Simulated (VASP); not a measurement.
# LaPt3 (Pm-3m) in VASP: a series of runs

The runs below take LaPt3 through single point, relaxation of cell and atoms, with r2SCAN.

All numbers are computed with VASP 6.6.1; they aren't measurements. Logs are shortened: lines on timing, memory, paths and dates and some standing lists are left out, and cuts for length are marked.

## Step 1: The cell of the first run

It takes space group Pm-3m (No. 221, cubic). The conventional cell has a = 4.212 Å, b = 4.212 Å, c = 4.212 Å, α = 90.00°, β = 90.00°, γ = 90.00°. Within 3.9 Å of La (site symmetry m-3m) lie 12 Pt at 2.98 Å. Within 3.9 Å of Pt (site symmetry 4/mmm) lie 4 La at 2.98 Å and 8 Pt at 2.98 Å.

## Step 2: Single point, r2SCAN

POSCAR reads:

```
LaPt3
1.0
    4.2124678219      0.0000000000      0.0000000000
    0.0000000000      4.2124678219      0.0000000000
    0.0000000000      0.0000000000      4.2124678219
La Pt
1 3
Direct
    0.0000000000      0.0000000000      0.0000000000
    0.0000000000      0.5000000000      0.5000000000
    0.5000000000      0.0000000000      0.5000000000
    0.5000000000      0.5000000000      0.0000000000
```

INCAR.step1 reads:

```
  PREC = Accurate
  ENCUT = 520
  ISMEAR = -1
  SIGMA = 0.05
  LREAL = False
  LASPH = True
  NELM = 60
  NBANDS = 28
  GGA = PE
  ALGO = Normal
  EDIFF = 1E-4
  LWAVE = True
  LCHARG = False
```

INCAR.step2 reads:

```
  PREC = Accurate
  ENCUT = 520
  EDIFF = 1E-6
  ISMEAR = -1
  SIGMA = 0.05
  LREAL = False
  LASPH = True
  NELM = 60
  ALGO = Normal
  ISIF = 2
  LWAVE = False
  LCHARG = False
  METAGGA = R2SCAN
  LMIXTAU = True
  NBANDS = 28
  ISTART = 1
```

KPOINTS reads:

```
Automatic mesh
0
Gamma
  6 6 6
```

Potentials or basis: VASP PAW PBE potentials, release 64 (La, Pt).

The run is started by

```bash
cat potpaw_PBE.64/La/POTCAR potpaw_PBE.64/Pt/POTCAR > POTCAR
cp INCAR.step1 INCAR
mpirun -np 1 vasp_std > vasp.out
cp INCAR.step2 INCAR
mpirun -np 1 vasp_std > vasp.out
```

OUTCAR:

```text
PREC = Accurate
   ENCUT = 520
   EDIFF = 1E-6
   ISMEAR = -1
   LREAL = False
   LASPH = True
   NELM = 60
   ISIF = 2
   METAGGA = R2SCAN
   ISTART = 1

 ion  position               nearest neighbor table
   1  0.000  0.000  0.000-   2 2.98   3 2.98   4 2.98   2 2.98   3 2.98   2 2.98   4 2.98   2 2.98
                             3 2.98   4 2.98   3 2.98   4 2.98
   2  0.000  0.500  0.500-   1 2.98   3 2.98   4 2.98   1 2.98   4 2.98   1 2.98   3 2.98   1 2.98
                             3 2.98   4 2.98   4 2.98   3 2.98
   3  0.500  0.000  0.500-   1 2.98   2 2.98   4 2.98   1 2.98   4 2.98   2 2.98   4 2.98   4 2.98
                             1 2.98   2 2.98   1 2.98   2 2.98
   4  0.500  0.500  0.000-   1 2.98   2 2.98   3 2.98   2 2.98   3 2.98   1 2.98   3 2.98   3 2.98
                             1 2.98   2 2.98   2 2.98   1 2.98

  LATTYP: Found a simple cubic cell.
 ALAT       =     4.2124678219

  Lattice vectors:

 A1 = (   4.2124678219,   0.0000000000,   0.0000000000)
 A2 = (   0.0000000000,   4.2124678219,   0.0000000000)
 A3 = (   0.0000000000,   0.0000000000,   4.2124678219)

Analysis of symmetry for initial positions (statically):
=====================================================================
 Subroutine PRICEL returns:
 Original cell was already a primitive cell.

 Routine SETGRP: Setting up the symmetry group for a
 simple cubic supercell.

 Subroutine GETGRP returns: Found 48 space group operations
 (whereof 48 operations were pure point group operations)
 out of a pool of 48 trial point group operations.

The static configuration has the point symmetry O_h .

Analysis of symmetry for dynamics (positions and initial velocities):
=====================================================================
 Subroutine PRICEL returns:
 Original cell was already a primitive cell.

 Routine SETGRP: Setting up the symmetry group for a
 simple cubic supercell.

 Subroutine GETGRP returns: Found 48 space group operations
 (whereof 48 operations were pure point group operations)
 out of a pool of 48 trial point group operations.

The dynamic configuration has the point symmetry O_h .

 Subroutine INISYM returns: Found 48 space group operations
 (whereof 48 operations are pure point group operations),
 and found     1 'primitive' translations

----------------------------------------------------------------------------------------

                                     Primitive cell

  volume of cell :      74.7498

  direct lattice vectors                    reciprocal lattice vectors
     4.212467822  0.000000000  0.000000000     0.237390537  0.000000000  0.000000000
     0.000000000  4.212467822  0.000000000     0.000000000  0.237390537  0.000000000
     0.000000000  0.000000000  4.212467822     0.000000000  0.000000000  0.237390537

  length of vectors
     4.212467822  4.212467822  4.212467822     0.237390537  0.237390537  0.237390537

  position of ions in fractional coordinates (direct lattice)
     0.000000000  0.000000000  0.000000000
     0.000000000  0.500000000  0.500000000
     0.500000000  0.000000000  0.500000000
     0.500000000  0.500000000  0.000000000

  ion indices of the primitive-cell ions
   primitive index   ion index
                 1           1
                 2           2
                 3           3
                 4           4

----------------------------------------------------------------------------------------

 KPOINTS: Automatic mesh

Automatic generation of k-mesh.
 Grid dimensions read from file:
 generate k-points for:    6    6    6

 Generating k-lattice:

  Cartesian coordinates                     Fractional coordinates (reciprocal lattice)
     0.039565090  0.000000000  0.000000000     0.166666667  0.000000000  0.000000000
     0.000000000  0.039565090  0.000000000     0.000000000  0.166666667  0.000000000
     0.000000000  0.000000000  0.039565090     0.000000000  0.000000000  0.166666667

  Length of vectors
     0.039565090  0.039565090  0.039565090

  Shift w.r.t. Gamma in fractional coordinates (k-lattice)
     0.000000000  0.000000000  0.000000000

 Subroutine IBZKPT returns following result:
 ===========================================

 Found     20 irreducible k-points:

 Following reciprocal coordinates:
            Coordinates               Weight
  0.000000  0.000000  0.000000      1.000000
  0.166667  0.000000  0.000000      6.000000
  0.333333  0.000000  0.000000      6.000000
  0.500000  0.000000  0.000000      3.000000
  0.166667  0.166667  0.000000     12.000000
  0.333333  0.166667  0.000000     24.000000
[... 12 lines left out ...]
  0.500000  0.500000  0.333333      6.000000
  0.500000  0.500000  0.500000      1.000000
   k-points           NKPTS =     20   k-points in BZ     NKDIM =     20   number of bands    NBANDS=     28
   number of dos      NEDOS =    301   number of ions     NIONS =      4
   total plane-waves  NPLWV =  32768
   dimension x,y,z NGX =    32 NGY =   32 NGZ =   32
   dimension x,y,z NGXF=    64 NGYF=   64 NGZF=   64
   ions per type =               1   3
   NGX,Y,Z   is equivalent  to a cutoff of  12.63, 12.63, 12.63 a.u.
   NGXF,Y,Z  is equivalent  to a cutoff of  25.26, 25.26, 25.26 a.u.
 SYSTEM =  unknown system
   PREC   = accura    normal or accurate (medium, high low for compatibility)
   ISTART =      1    job   : 0-new  1-cont  2-samecut
   ICHARG =      0    charge: 1-file 2-atom 10-const
   ISPIN  =      1    spin polarized calculation?
   LNONCOLLINEAR =      F non collinear calculations
   LSORBIT =      F    spin-orbit coupling
   LASPH  =      T    aspherical Exc in radial PAW
   ENCUT  =  520.0 eV  38.22 Ry    6.18 a.u.   7.83  7.83  7.83*2*pi/ulx,y,z
   NELM   =     60;   NELMIN=  2; NELMDL=  0     # of ELM steps
   EDIFF  = 0.1E-05   stopping-criterion for ELM
   LREAL  =      F    real-space projection
   EDIFFG = 0.1E-04   stopping-criterion for IOM
   NSW    =      0    number of steps for IOM
   IBRION =     -1    ionic relax: 0-MD 1-quasi-New 2-CG
   NFREE  =      0    steps in history (QN), initial steepest desc. (CG)
   ISIF   =      2    stress and relaxation
   ISYM   =      2    0-nonsym 1-usesym 2-fastsym
   POTIM  = 0.5000    time-step for ionic-motion
   TEBEG  =    0.0;   TEEND  =   0.0 temperature during run
   PSTRESS=    0.0 pullay stress
   NELECT =      41.0000    total number of electrons
   NUPDOWN=      -1.0000    fix difference up-down
   EMIN   =  10.00;   EMAX   =-10.00  energy-range for DOS
   EFERMI =   0.00;   METHOD = LEGACY
   ISMEAR =    -1;   SIGMA  =   0.05  broadening in eV -4-tet -1-fermi 0-gaus
   EFERMI_NEDOS =   21; number of points for ismear=-14 and -15
   IALGO  =     38    algorithm
   IMIX   =      4    mixing-type and parameters
     AMIX     =   0.40;   BMIX     =  1.00
     AMIX_MAG =   1.60;   BMIX_MAG =  1.00
  volume/ion in A,a.u.               =      18.69       126.11
  Fermi-wavevector in a.u.,A,eV,Ry     =   1.340087  2.532396 24.433778  1.795832
  Thomas-Fermi vector in A             =   2.468427
   LORBIT       =      0    0 simple, 1 ext, 2 COOP (PROOUT), +10 PAW based schemes
   METAGGA = R2SCAN    functional components
   LHFCALC =     F    Hartree Fock is set to
   AEXX    =    0.0000 exact exchange contribution
   IVDW    =     0    specifies the selected vdW correction
   LEPSILON=     F    determine dielectric tensor
   LRPA    =     F    only Hartree local field effects (RPA)
 non-spin polarized calculation
  energy-cutoff  :      520.00
  volume of cell :       74.75
 maximum number of plane-waves:      2040
 NGX is ok and might be reduce to    32
   NGX = 15   NGY = 15   NGZ = 15

 number of electron      41.0000007 magnetization

 Free energy of the ion-electron system (eV)
  ---------------------------------------------------
  ext. energy  EPLUGINS =         0.00000000
  ---------------------------------------------------
  free energy    TOTEN  =      -187.86537233 eV

  energy without entropy =     -187.84057224  energy(sigma->0) =     -187.85297228

 E-fermi :   9.8172     XC(G=0): -13.2631

 val. band max:        9.7916059579   @ k =   0.3333   0.3333   0.1667
 cond. band min:       9.8249861475   @ k =   0.1667   0.1667   0.0000
 fundamental gap:      0.0333801896
 Fermi energy:         9.8172488108

 k-point     1 :       0.0000    0.0000    0.0000
  band No.  band energies     occupation
      1     -22.3975      2.00000
      2      -5.7877      2.00000
      3      -5.7877      2.00000
      4      -5.7877      2.00000
      5       2.4471      2.00000
      6       4.3261      2.00000
[... 20 lines left out ...]
     27      13.8218      0.00000
     28      13.8219      0.00000

 k-point     2 :       0.1667    0.0000    0.0000
  band No.  band energies     occupation
      1     -22.3880      2.00000
      2      -5.9570      2.00000
      3      -5.8087      2.00000
      4      -5.8087      2.00000
      5       2.8460      2.00000
      6       4.5869      2.00000
[... 20 lines left out ...]
     27      13.7699      0.00000
     28      14.1317      0.00000

 k-point     3 :       0.3333    0.0000    0.0000
  band No.  band energies     occupation
      1     -22.3690      2.00000
      2      -6.2682      2.00000
      3      -5.8502      2.00000
      4      -5.8502      2.00000
      5       3.8415      2.00000
      6       5.1938      2.00000
[... 20 lines left out ...]
     27      13.9994      0.00000
     28      14.2865      0.00000

 k-point     4 :       0.5000    0.0000    0.0000
  band No.  band energies     occupation
      1     -22.3595      2.00000
      2      -6.4124      2.00000
      3      -5.8706      2.00000
      4      -5.8706      2.00000
      5       4.6791      2.00000
      6       5.5008      2.00000
[... 20 lines left out ...]
     27      14.0928      0.00000
     28      14.3183      0.00000

 k-point     5 :       0.1667    0.1667    0.0000
  band No.  band energies     occupation
      1     -22.3796      2.00000
      2      -6.0079      2.00000
      3      -5.9094      2.00000
      4      -5.8285      2.00000
      5       3.1986      2.00000
      6       4.7542      2.00000
[... 20 lines left out ...]
     27      13.9984      0.00000
     28      14.1775      0.00000

 k-point     6 :       0.3333    0.1667    0.0000
  band No.  band energies     occupation
      1     -22.3628      2.00000
      2      -6.2459      2.00000
      3      -5.9555      2.00000
      4      -5.8674      2.00000
      5       4.0936      2.00000
      6       5.2646      2.00000
[... 339 lines left out ...]
      5       4.3890      2.00000
      6       4.8622      2.00000
[... 20 lines left out ...]
     27      14.1626      0.00000
     28      14.2198      0.00000

 k-point    18 :       0.5000    0.3333    0.3333
  band No.  band energies     occupation
      1     -22.3382      2.00000
      2      -6.1434      2.00000
      3      -6.0968      2.00000
      4      -6.0069      2.00000
      5       4.4044      2.00000
      6       4.5937      2.00000
[... 20 lines left out ...]
     27      14.0956      0.00000
     28      14.1434      0.00000

 k-point    19 :       0.5000    0.5000    0.3333
  band No.  band energies     occupation
      1     -22.3362      2.00000
      2      -6.0957      2.00000
      3      -6.0957      2.00000
      4      -6.0192      2.00000
      5       4.2559      2.00000
      6       4.3622      2.00000
[... 20 lines left out ...]
     27      14.0888      0.00000
     28      14.1436      0.00000

 k-point    20 :       0.5000    0.5000    0.5000
  band No.  band energies     occupation
      1     -22.3353      2.00000
      2      -6.0471      2.00000
      3      -6.0471      2.00000
      4      -6.0471      2.00000
      5       4.0538      2.00000
      6       4.0538      2.00000
[... 20 lines left out ...]
     27      14.0917      0.00000
     28      14.0917      0.00000

------------------------ aborting loop because EDIFF is reached ----------------------------------------

  FORCE on cell =-STRESS in cart. coord.  units (eV):
  Direction    XX          YY          ZZ          XY          YZ          ZX
  --------------------------------------------------------------------------------------
  -------------------------------------------------------------------------------------
  Total       -0.0158565     -0.0158565     -0.0158565     -0.0000000     -0.0000000     -0.0000000
  in kB       -0.3398659     -0.3398659     -0.3398659     -0.0000000     -0.0000000     -0.0000000
  external PRESSURE =      -0.3398659 kB  Pullay stress =       0.0000000 kB

 VOLUME and BASIS-vectors are now :
 -----------------------------------------------------------------------------
  energy-cutoff  :      520.00
  volume of cell :       74.75
      direct lattice vectors                 reciprocal lattice vectors
     4.212467822  0.000000000  0.000000000     0.237390537  0.000000000  0.000000000
     0.000000000  4.212467822  0.000000000     0.000000000  0.237390537  0.000000000
     0.000000000  0.000000000  4.212467822     0.000000000  0.000000000  0.237390537

 POSITION                                       TOTAL-FORCE (eV/Angst)
 -----------------------------------------------------------------------------------
      0.00000      0.00000      0.00000         0.000000      0.000000      0.000000
      0.00000      2.10623      2.10623         0.000000      0.000000      0.000000
      2.10623      0.00000      2.10623         0.000000      0.000000      0.000000
      2.10623      2.10623      0.00000         0.000000      0.000000      0.000000
 -----------------------------------------------------------------------------------
    total drift:                                0.000000     -0.000000     -0.000000

  FREE ENERGIE OF THE ION-ELECTRON SYSTEM (eV)
  ---------------------------------------------------
  free  energy   TOTEN  =      -187.8653723329 eV

  energy  without entropy=     -187.8405722363  energy(sigma->0) =     -187.85297228
```

Wall time 56 s (1 thread of Intel Xeon 6975P-C (Granite Rapids), shared host); peak memory 0.21 GiB.

Results:

```
Free energy            : -187.8654 eV
Pressure               : 0.0 GPa
Band gap on the k mesh : zero (an odd number of electrons rules out a gap without spin polarisation)
```

Caveat: the PAW data sets were made with another functional, which shifts forces and pressure a little; spin-orbit coupling is left out, which moves the levels of the heavy elements.

(Continued in part 2 of 2.)

The gap in the log of VASP goes by the Fermi energy; the results here count the filled bands.